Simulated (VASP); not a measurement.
## Which magnetic order does FeSi take?

Is FeSi a ferromagnet or an antiferromagnet at this level? The start is a cell from a database of measured crystal structures.

Method: PBE, spin-polarised, from parallel moments; plane waves and PAW (Fe, Si), in the first sound run; inputs show where later runs differ, in VASP 6.6.1.

Report form: the programs' logs are mostly left out.

The database entry behind the starting cell differs from later determinations by our own check (an axis about 1.4 % long against later determinations), so it need not match the best structure at ambient conditions.

### Step 1. Set-up

Symmetry: P2_13, No. 198, cubic system. The conventional cell has a = 4.551 Å, b = 4.551 Å, c = 4.551 Å, α = 90.00°, β = 90.00°, γ = 90.00°. Nearest to Fe lie 7 Si at 2.32 to 2.55 Å. Si has 7 Fe at 2.32 to 2.55 Å nearest. Farther neighbours are not listed.

### Step 2. Magnetic order, 8 atoms, start order ferro

Each run starts from other signs of the moments at the same geometry and cutoff; gentle mixing helps it keep them. Any wave vector in a name is a fraction of the reciprocal vectors of the first cell as typed.

INCAR

```
SYSTEM = FeSi
PREC = Normal
ENCUT = 350
EDIFF = 1E-06
NELM = 150
ISMEAR = -1
SIGMA = 0.15
LREAL = .FALSE.
ALGO = Normal
GGA = PE
NBANDS = 38
ISPIN = 2
MAGMOM = 2.8 2.8 2.8 2.8 0 0 0 0
LASPH = .TRUE.
LMAXMIX = 4
LORBIT = 11
LWAVE = .FALSE.
LCHARG = .TRUE.
KPAR = 4
AMIX = 0.2
BMIX = 1E-04
AMIX_MAG = 0.8
BMIX_MAG = 1E-04
```

POSCAR

```
FeSi
1.0
    4.5507000000      0.0000000000      0.0000000000
    0.0000000000      4.5507000000      0.0000000000
    0.0000000000      0.0000000000      4.5507000000
Fe Si
4 4
Direct
    0.1365200000      0.1365200000      0.1365200000
    0.3634800000      0.8634800000      0.6365200000
    0.6365200000      0.3634800000      0.8634800000
    0.8634800000      0.6365200000      0.3634800000
    0.8424000000      0.8424000000      0.8424000000
    0.6576000000      0.1576000000      0.3424000000
    0.3424000000      0.6576000000      0.1576000000
    0.1576000000      0.3424000000      0.6576000000
```

KPOINTS

```
Automatic mesh
0
Gamma
10 10 10
0 0 0
```

PAW data sets: Fe and Si (PBE family, release 64).

Started as:

```
$ mpirun -np 4 vasp_std
```

Elapsed: 29 s, on 4 MPI ranks of Intel Xeon 6975P-C (Granite Rapids), shared host; peak memory 1.2 GiB; 1.9 min of CPU time.

The magnetic state follows from one typed start and may not be the lowest.

Numbers from this step:

```
electronic cycles                                 : 20
electrons                                         : 48
free energy (TOTEN)                               : -58.7651 eV
energy at zero smearing                           : -58.4914 eV
Fermi energy                                      : 8.976 eV
moment of the cell, from the last line of the log : 2.403 μB
metallic                                          : yes
```

Spin moment in the PAW sphere by atom:

```
atom  spin moment in the PAW sphere (μB)
 Fe1                               0.667
 Fe2                               0.667
 Fe3                               0.667
 Fe4                               0.667
 Si5                              -0.032
 Si6                              -0.032
 Si7                              -0.032
 Si8                              -0.032
```

Spin density in the ac plane at fractional y = 0.137, with atoms of Fe and Si within 0.2 Å of it.

Ten even steps from '0' (-0.10 × 1e-1 e/Å³) to '9' (9.20 × 1e-1 e/Å³), each cell a mean:
```
00000000000000
00000000000000
00000000000000
00000000000000
00000000000000
00000000000000
00000000000000
00000000000000
00000000000000
01100000000000
14520000000000
38951000000000
26841000000000
12310000000000
```
Columns run along a (4.6 Å), rows up along c (4.6 Å). Atoms in or near the plane, at fractional coordinates: Fe at (0.14, 0.14), Si at (0.66, 0.34).

Valence density in the ac plane at fractional y = 0.137, with atoms of Fe and Si within 0.2 Å of it. It is the smooth field of the valence electrons, not physical close to the nuclei.

Values in e/Å³, 14 rows by 14 columns, each cell a mean:
```
0.4 0.5 0.6 0.4 0.3 0.2 0.2 0.2 0.3 0.3 0.3 0.3 0.3 0.3
0.3 0.4 0.4 0.3 0.3 0.2 0.2 0.2 0.3 0.4 0.4 0.3 0.3 0.3
0.3 0.3 0.4 0.3 0.3 0.3 0.2 0.3 0.3 0.3 0.3 0.3 0.3 0.3
0.3 0.3 0.4 0.4 0.4 0.3 0.3 0.3 0.3 0.3 0.3 0.2 0.2 0.2
0.3 0.3 0.4 0.4 0.4 0.3 0.3 0.3 0.3 0.3 0.3 0.2 0.2 0.2
0.2 0.3 0.4 0.4 0.4 0.3 0.3 0.3 0.3 0.3 0.3 0.2 0.2 0.2
0.2 0.3 0.3 0.3 0.3 0.3 0.3 0.4 0.4 0.4 0.3 0.3 0.2 0.2
0.2 0.3 0.3 0.3 0.3 0.3 0.4 0.4 0.4 0.3 0.3 0.3 0.3 0.2
0.3 0.3 0.3 0.3 0.3 0.3 0.4 0.4 0.2 0.0 0.1 0.4 0.4 0.3
0.6 1.0 1.1 0.6 0.4 0.3 0.4 0.4 0.2 0.0 0.2 0.4 0.4 0.4
1.4 3.2 3.8 1.9 0.6 0.3 0.4 0.4 0.3 0.3 0.4 0.4 0.4 0.5
2.6 6.1 7.4 3.9 1.1 0.4 0.3 0.3 0.4 0.4 0.4 0.4 0.4 0.6
2.1 5.0 6.1 3.2 0.9 0.3 0.2 0.3 0.3 0.3 0.3 0.3 0.3 0.5
0.9 2.1 2.6 1.4 0.5 0.2 0.2 0.2 0.3 0.3 0.3 0.3 0.3 0.4
```
Columns run along a (4.6 Å), rows up along c (4.6 Å). Atoms in or near the plane, at fractional coordinates: Fe at (0.14, 0.14), Si at (0.66, 0.34).

The largest moment at the end is 0.67 μB, and the moments of the cell sum to 2.40 μB.

### Step 3. Magnetic order, 8 atoms, start order antiferro

This step: PBE, spin-polarised, from moments of both signs; plane waves and PAW (Fe, Si) (VASP 6.6.1).

INCAR: that of step 2 with these lines changed.

```diff
@@ -12,3 +12,3 @@
 ISPIN = 2
-MAGMOM = 2.8 2.8 2.8 2.8 0 0 0 0
+MAGMOM = 2.8 2.8 -2.8 -2.8 0 0 0 0
 LASPH = .TRUE.
```

POSCAR is that of step 2.

KPOINTS is that of step 2.

Started as:

```
$ mpirun -np 4 vasp_std
```

Run time: 81 s. Hardware: 4 MPI ranks; peak memory 2.4 GiB.

The gap is read on the k-mesh alone, so it is an upper bound where the band edges lie off the mesh. The gap is under twice the smearing width, so the edge states are partly filled and the run can't tell a small gap from a semimetal.

This step gave:

| Property | Result |
| --- | --- |
| electronic cycles | 21 |
| free energy (TOTEN) | -58.7545 eV |
| energy at zero smearing | -58.4716 eV |
| Fermi energy | 8.971 eV |
| metallic | no |
| gap on the k-mesh | 0.1495 eV |
| least direct gap on the k-mesh | 0.1673 eV |

The spin moment in the PAW sphere vanishes on all atoms.

Force by atom:

```csv
atom,x (eV/Å),y (eV/Å),z (eV/Å),size
Fe1,-0.079,-0.079,-0.079,0.137
Fe2,0.079,0.079,-0.079,0.137
Fe3,-0.079,0.079,0.079,0.137
Fe4,0.079,-0.079,0.079,0.137
Si5,-0.083,-0.083,-0.083,0.144
Si6,0.083,0.083,-0.083,0.144
Si7,-0.083,0.083,0.083,0.144
Si8,0.083,-0.083,0.083,0.144
```

Valence density in the ac plane at fractional y = 0.137, with atoms of Fe and Si within 0.2 Å of it. It is the smooth field of the valence electrons, not physical close to the nuclei.

Ten steps, logarithmic in the rise over the least value, from '_' (0.0 e/Å³) to '@' (7.4 e/Å³), each cell a mean:
```
========--------------------
----==------------==--------
----------------------------
----======------------------
----======------------------
----======--------------::::
--------------======--------
------------====------------
------------====::__::==----
==++**====--====::..::======
**%%%%##++----==------======
##@@@@%%**------============
##@@@@%%++----------------==
++####**==----------------==
```
Columns run along a (4.6 Å), rows up along c (4.6 Å). Atoms in or near the plane, at fractional coordinates: Fe at (0.14, 0.14), Si at (0.66, 0.34).

The largest moment at the end is 0.00 μB, and the moments of the cell sum to 0.00 μB.

### Step 4. Magnetic order, 16 atoms, start order antiferro q=(1/2,1/2,1/2)

System of this step: FeSi. It takes space group P2_13 (No. 198, cubic). Conventional cell: a = 4.551 Å, b = 4.551 Å, c = 4.551 Å, α = 90.00°, β = 90.00°, γ = 90.00°. Fe has 7 Si at 2.32 to 2.55 Å nearest. Si has 7 Fe at 2.32 to 2.55 Å nearest. Farther neighbours are not listed.

INCAR: that of step 3 with these lines changed.

```diff
@@ -10,5 +10,5 @@
 GGA = PE
-NBANDS = 38
+NBANDS = 76
 ISPIN = 2
-MAGMOM = 2.8 2.8 -2.8 -2.8 0 0 0 0
+MAGMOM = 2.8 -2.8 2.8 -2.8 2.8 -2.8 2.8 -2.8 0 0 0 0 0 0 0 0
 LASPH = .TRUE.
@@ -17,3 +17,3 @@
 LWAVE = .FALSE.
-LCHARG = .TRUE.
+LCHARG = .FALSE.
 KPAR = 4
```

POSCAR

```
FeSi
1.0
    9.1014000000      0.0000000000      0.0000000000
    4.5507000000      4.5507000000      0.0000000000
    4.5507000000      0.0000000000      4.5507000000
Fe Si
8 8
Direct
    0.9317400000      0.1365200000      0.1365200000
    0.4317400000      0.1365200000      0.1365200000
    0.4317400000      0.8634800000      0.6365200000
    0.9317400000      0.8634800000      0.6365200000
    0.7047800000      0.3634800000      0.8634800000
    0.2047800000      0.3634800000      0.8634800000
    0.9317400000      0.6365200000      0.3634800000
    0.4317400000      0.6365200000      0.3634800000
    0.5788000000      0.8424000000      0.8424000000
    0.0788000000      0.8424000000      0.8424000000
    0.0788000000      0.1576000000      0.3424000000
    0.5788000000      0.1576000000      0.3424000000
    0.7636000000      0.6576000000      0.1576000000
    0.2636000000      0.6576000000      0.1576000000
    0.5788000000      0.3424000000      0.6576000000
    0.0788000000      0.3424000000      0.6576000000
```

KPOINTS

```
Automatic mesh
0
Gamma
5 10 10
0 0 0
```

Started as:

```
$ mpirun -np 4 vasp_std
```

Run time: 4.3 min. Hardware: 4 MPI ranks; peak memory 3.5 GiB; 17 min of CPU time.

The spin moment in the PAW sphere vanishes on all atoms.

The largest moment at the end is 0.00 μB, and the moments of the cell sum to 0.00 μB.

### Step 5. Magnetic order, 16 atoms, start order antiferro q=(0,1/2,1/2)

INCAR: that of step 4 with these lines changed.

```diff
@@ -12,3 +12,3 @@
 ISPIN = 2
-MAGMOM = 2.8 -2.8 2.8 -2.8 2.8 -2.8 2.8 -2.8 0 0 0 0 0 0 0 0
+MAGMOM = 2.8 -2.8 2.8 -2.8 2.8 -2.8 -2.8 2.8 0 0 0 0 0 0 0 0
 LASPH = .TRUE.
```

POSCAR

```
FeSi
1.0
    4.5507000000      0.0000000000      0.0000000000
    0.0000000000      9.1014000000      0.0000000000
    0.0000000000      4.5507000000      4.5507000000
Fe Si
8 8
Direct
    0.1365200000      0.0000000000      0.1365200000
    0.1365200000      0.5000000000      0.1365200000
    0.3634800000      0.1134800000      0.6365200000
    0.3634800000      0.6134800000      0.6365200000
    0.6365200000      0.7500000000      0.8634800000
    0.6365200000      0.2500000000      0.8634800000
    0.8634800000      0.1365200000      0.3634800000
    0.8634800000      0.6365200000      0.3634800000
    0.8424000000      0.0000000000      0.8424000000
    0.8424000000      0.5000000000      0.8424000000
    0.6576000000      0.9076000000      0.3424000000
    0.6576000000      0.4076000000      0.3424000000
    0.3424000000      0.2500000000      0.1576000000
    0.3424000000      0.7500000000      0.1576000000
    0.1576000000      0.8424000000      0.6576000000
    0.1576000000      0.3424000000      0.6576000000
```

KPOINTS

```
Automatic mesh
0
Gamma
10 5 10
0 0 0
```

Started as:

```
$ mpirun -np 4 vasp_std
```

Run time: 6 min. Hardware: 4 MPI ranks; peak memory 5.6 GiB.

The largest moment at the end is 0.00 μB, and the moments of the cell sum to 0.00 μB.

### Step 6. Magnetic order, 16 atoms, start order antiferro q=(0,0,1/2)

INCAR: that of step 5 with these lines changed.

```diff
@@ -12,3 +12,3 @@
 ISPIN = 2
-MAGMOM = 2.8 -2.8 2.8 -2.8 2.8 -2.8 -2.8 2.8 0 0 0 0 0 0 0 0
+MAGMOM = 2.8 -2.8 2.8 -2.8 2.8 -2.8 2.8 -2.8 0 0 0 0 0 0 0 0
 LASPH = .TRUE.
```

POSCAR

```
FeSi
1.0
    4.5507000000      0.0000000000      0.0000000000
    0.0000000000      4.5507000000      0.0000000000
    0.0000000000      0.0000000000      9.1014000000
Fe Si
8 8
Direct
    0.1365200000      0.1365200000      0.0682600000
    0.1365200000      0.1365200000      0.5682600000
    0.3634800000      0.8634800000      0.3182600000
    0.3634800000      0.8634800000      0.8182600000
    0.6365200000      0.3634800000      0.4317400000
    0.6365200000      0.3634800000      0.9317400000
    0.8634800000      0.6365200000      0.1817400000
    0.8634800000      0.6365200000      0.6817400000
    0.8424000000      0.8424000000      0.4212000000
    0.8424000000      0.8424000000      0.9212000000
    0.6576000000      0.1576000000      0.1712000000
    0.6576000000      0.1576000000      0.6712000000
    0.3424000000      0.6576000000      0.0788000000
    0.3424000000      0.6576000000      0.5788000000
    0.1576000000      0.3424000000      0.3288000000
    0.1576000000      0.3424000000      0.8288000000
```

KPOINTS

```
Automatic mesh
0
Gamma
10 10 5
0 0 0
```

Started as:

```
$ mpirun -np 4 vasp_std
```

Run time: 11 min. Hardware: 4 MPI ranks; peak memory 5.5 GiB; 42 min of CPU time.

The largest moment at the end is 0.04 μB, and the moments of the cell sum to 0.00 μB.

### Step 7. Magnetic order, 16 atoms, start order antiferro q=(0,1/2,1/2) (run 2)

INCAR is that of step 6.

POSCAR

```
FeSi
1.0
    4.5507000000      0.0000000000      0.0000000000
    0.0000000000      9.1014000000      0.0000000000
    0.0000000000      4.5507000000      4.5507000000
Fe Si
8 8
Direct
    0.1365200000      0.0000000000      0.1365200000
    0.1365200000      0.5000000000      0.1365200000
    0.3634800000      0.1134800000      0.6365200000
    0.3634800000      0.6134800000      0.6365200000
    0.6365200000      0.7500000000      0.8634800000
    0.6365200000      0.2500000000      0.8634800000
    0.8634800000      0.1365200000      0.3634800000
    0.8634800000      0.6365200000      0.3634800000
    0.8424000000      0.0000000000      0.8424000000
    0.8424000000      0.5000000000      0.8424000000
    0.6576000000      0.9076000000      0.3424000000
    0.6576000000      0.4076000000      0.3424000000
    0.3424000000      0.2500000000      0.1576000000
    0.3424000000      0.7500000000      0.1576000000
    0.1576000000      0.8424000000      0.6576000000
    0.1576000000      0.3424000000      0.6576000000
```

KPOINTS

```
Automatic mesh
0
Gamma
10 5 10
0 0 0
```

Started as:

```
$ mpirun -np 4 vasp_std
```

The job ended after 14 min (4 MPI ranks; peak memory 8.6 GiB).

Spin moment in the PAW sphere by atom:

| atom | spin moment in the PAW sphere (μB) |
| --- | --- |
| Fe1 | 0.0090 |
| Fe2 | -0.0090 |
| Fe3 | 0.0010 |
| Fe4 | -0.0010 |
| Fe5 | -0.0080 |
| Fe6 | 0.0080 |
| Fe7 | 0.0010 |
| Fe8 | -0.0010 |
| Si9 | 0.0000 |
| Si10 | 0.0000 |
| Si11 | 0.0000 |
| Si12 | 0.0000 |
| Si13 | 0.0000 |
| Si14 | 0.0000 |
| Si15 | 0.0000 |
| Si16 | 0.0000 |

The largest moment at the end is 0.01 μB, and the moments of the cell sum to 0.00 μB.

### Step 8. Summary

This step: collinear magnetic orders, PBE; plane waves and PAW (VASP 6.6.1).

No new run; the numbers come from the runs before.

Numbers from this step:

```yaml
mean_moment_in_the_lowest_run: 0.667 μB
```

Orders, by row:

```
                    order     signs  energy above the lowest (meV/magnetic atom)  total moment (μB)  mean moment on carriers (μB)  gap on the mesh (eV)  signs at the end, of the atoms given a moment
                    ferro      ++++                                            0              2.402                         0.667                     0                                           ++++
                antiferro      ++--                                         4.95                  0                             0                0.1495                                           0000
antiferro q=(1/2,1/2,1/2)  +-+-+-+-                                         4.95                  0                             0                0.1496                                       00000000
  antiferro q=(0,1/2,1/2)  +-+-+--+                                         4.96                  0                             0                0.1496                                       00000000
    antiferro q=(0,0,1/2)  +-+-+-+-                                         4.96                  0                        0.0305                0.1468                                       00000000
  antiferro q=(0,1/2,1/2)  +-+-+-+-                                         4.96            2.00e-7                       0.00475                0.1476                                       00000000
```

### Step 9. Summary of results

```json
{"lowest order": "fm", "mean moment in the lowest run": "0.667 μB"}
```

What this shows: The lowest run started as ferro and holds 0.67 μB on average over the atoms that were given a moment; the next state, from antiferro, lies 5.0 meV a magnetic atom higher. It ends with the signs ++++ and a net moment of 2.40 μB a cell: all moments parallel. The starts antiferro, antiferro q=(1/2,1/2,1/2), antiferro q=(0,1/2,1/2), antiferro q=(0,0,1/2) and antiferro q=(0,1/2,1/2) ended with other signs than typed, or lost moments. The cell was not relaxed for each state; their pressures run from -13.0 to -11.8 GPa, which can move the order. Only these collinear orders were tried, and their comparison leaves spin-orbit coupling out.

[Lines on the potential files, build, host, timing and source positions are cut from VASP's logs without a mark.]

[Logs are printed without paths, hosts, clocks, repeated set-up lines and the standing remarks that a program may print on its own settings, such as how far it seeks lower states.]

[Hosts, paths, dates, database ids (printed as entryN), source tags and the programs' standing remarks are cut or masked in the printed files.]

[Runs that stopped without an error message from VASP are left out.]

[In band tables of VASP the shares of atoms and orbitals are scaled to a sum of 1 inside the atoms' spheres.]
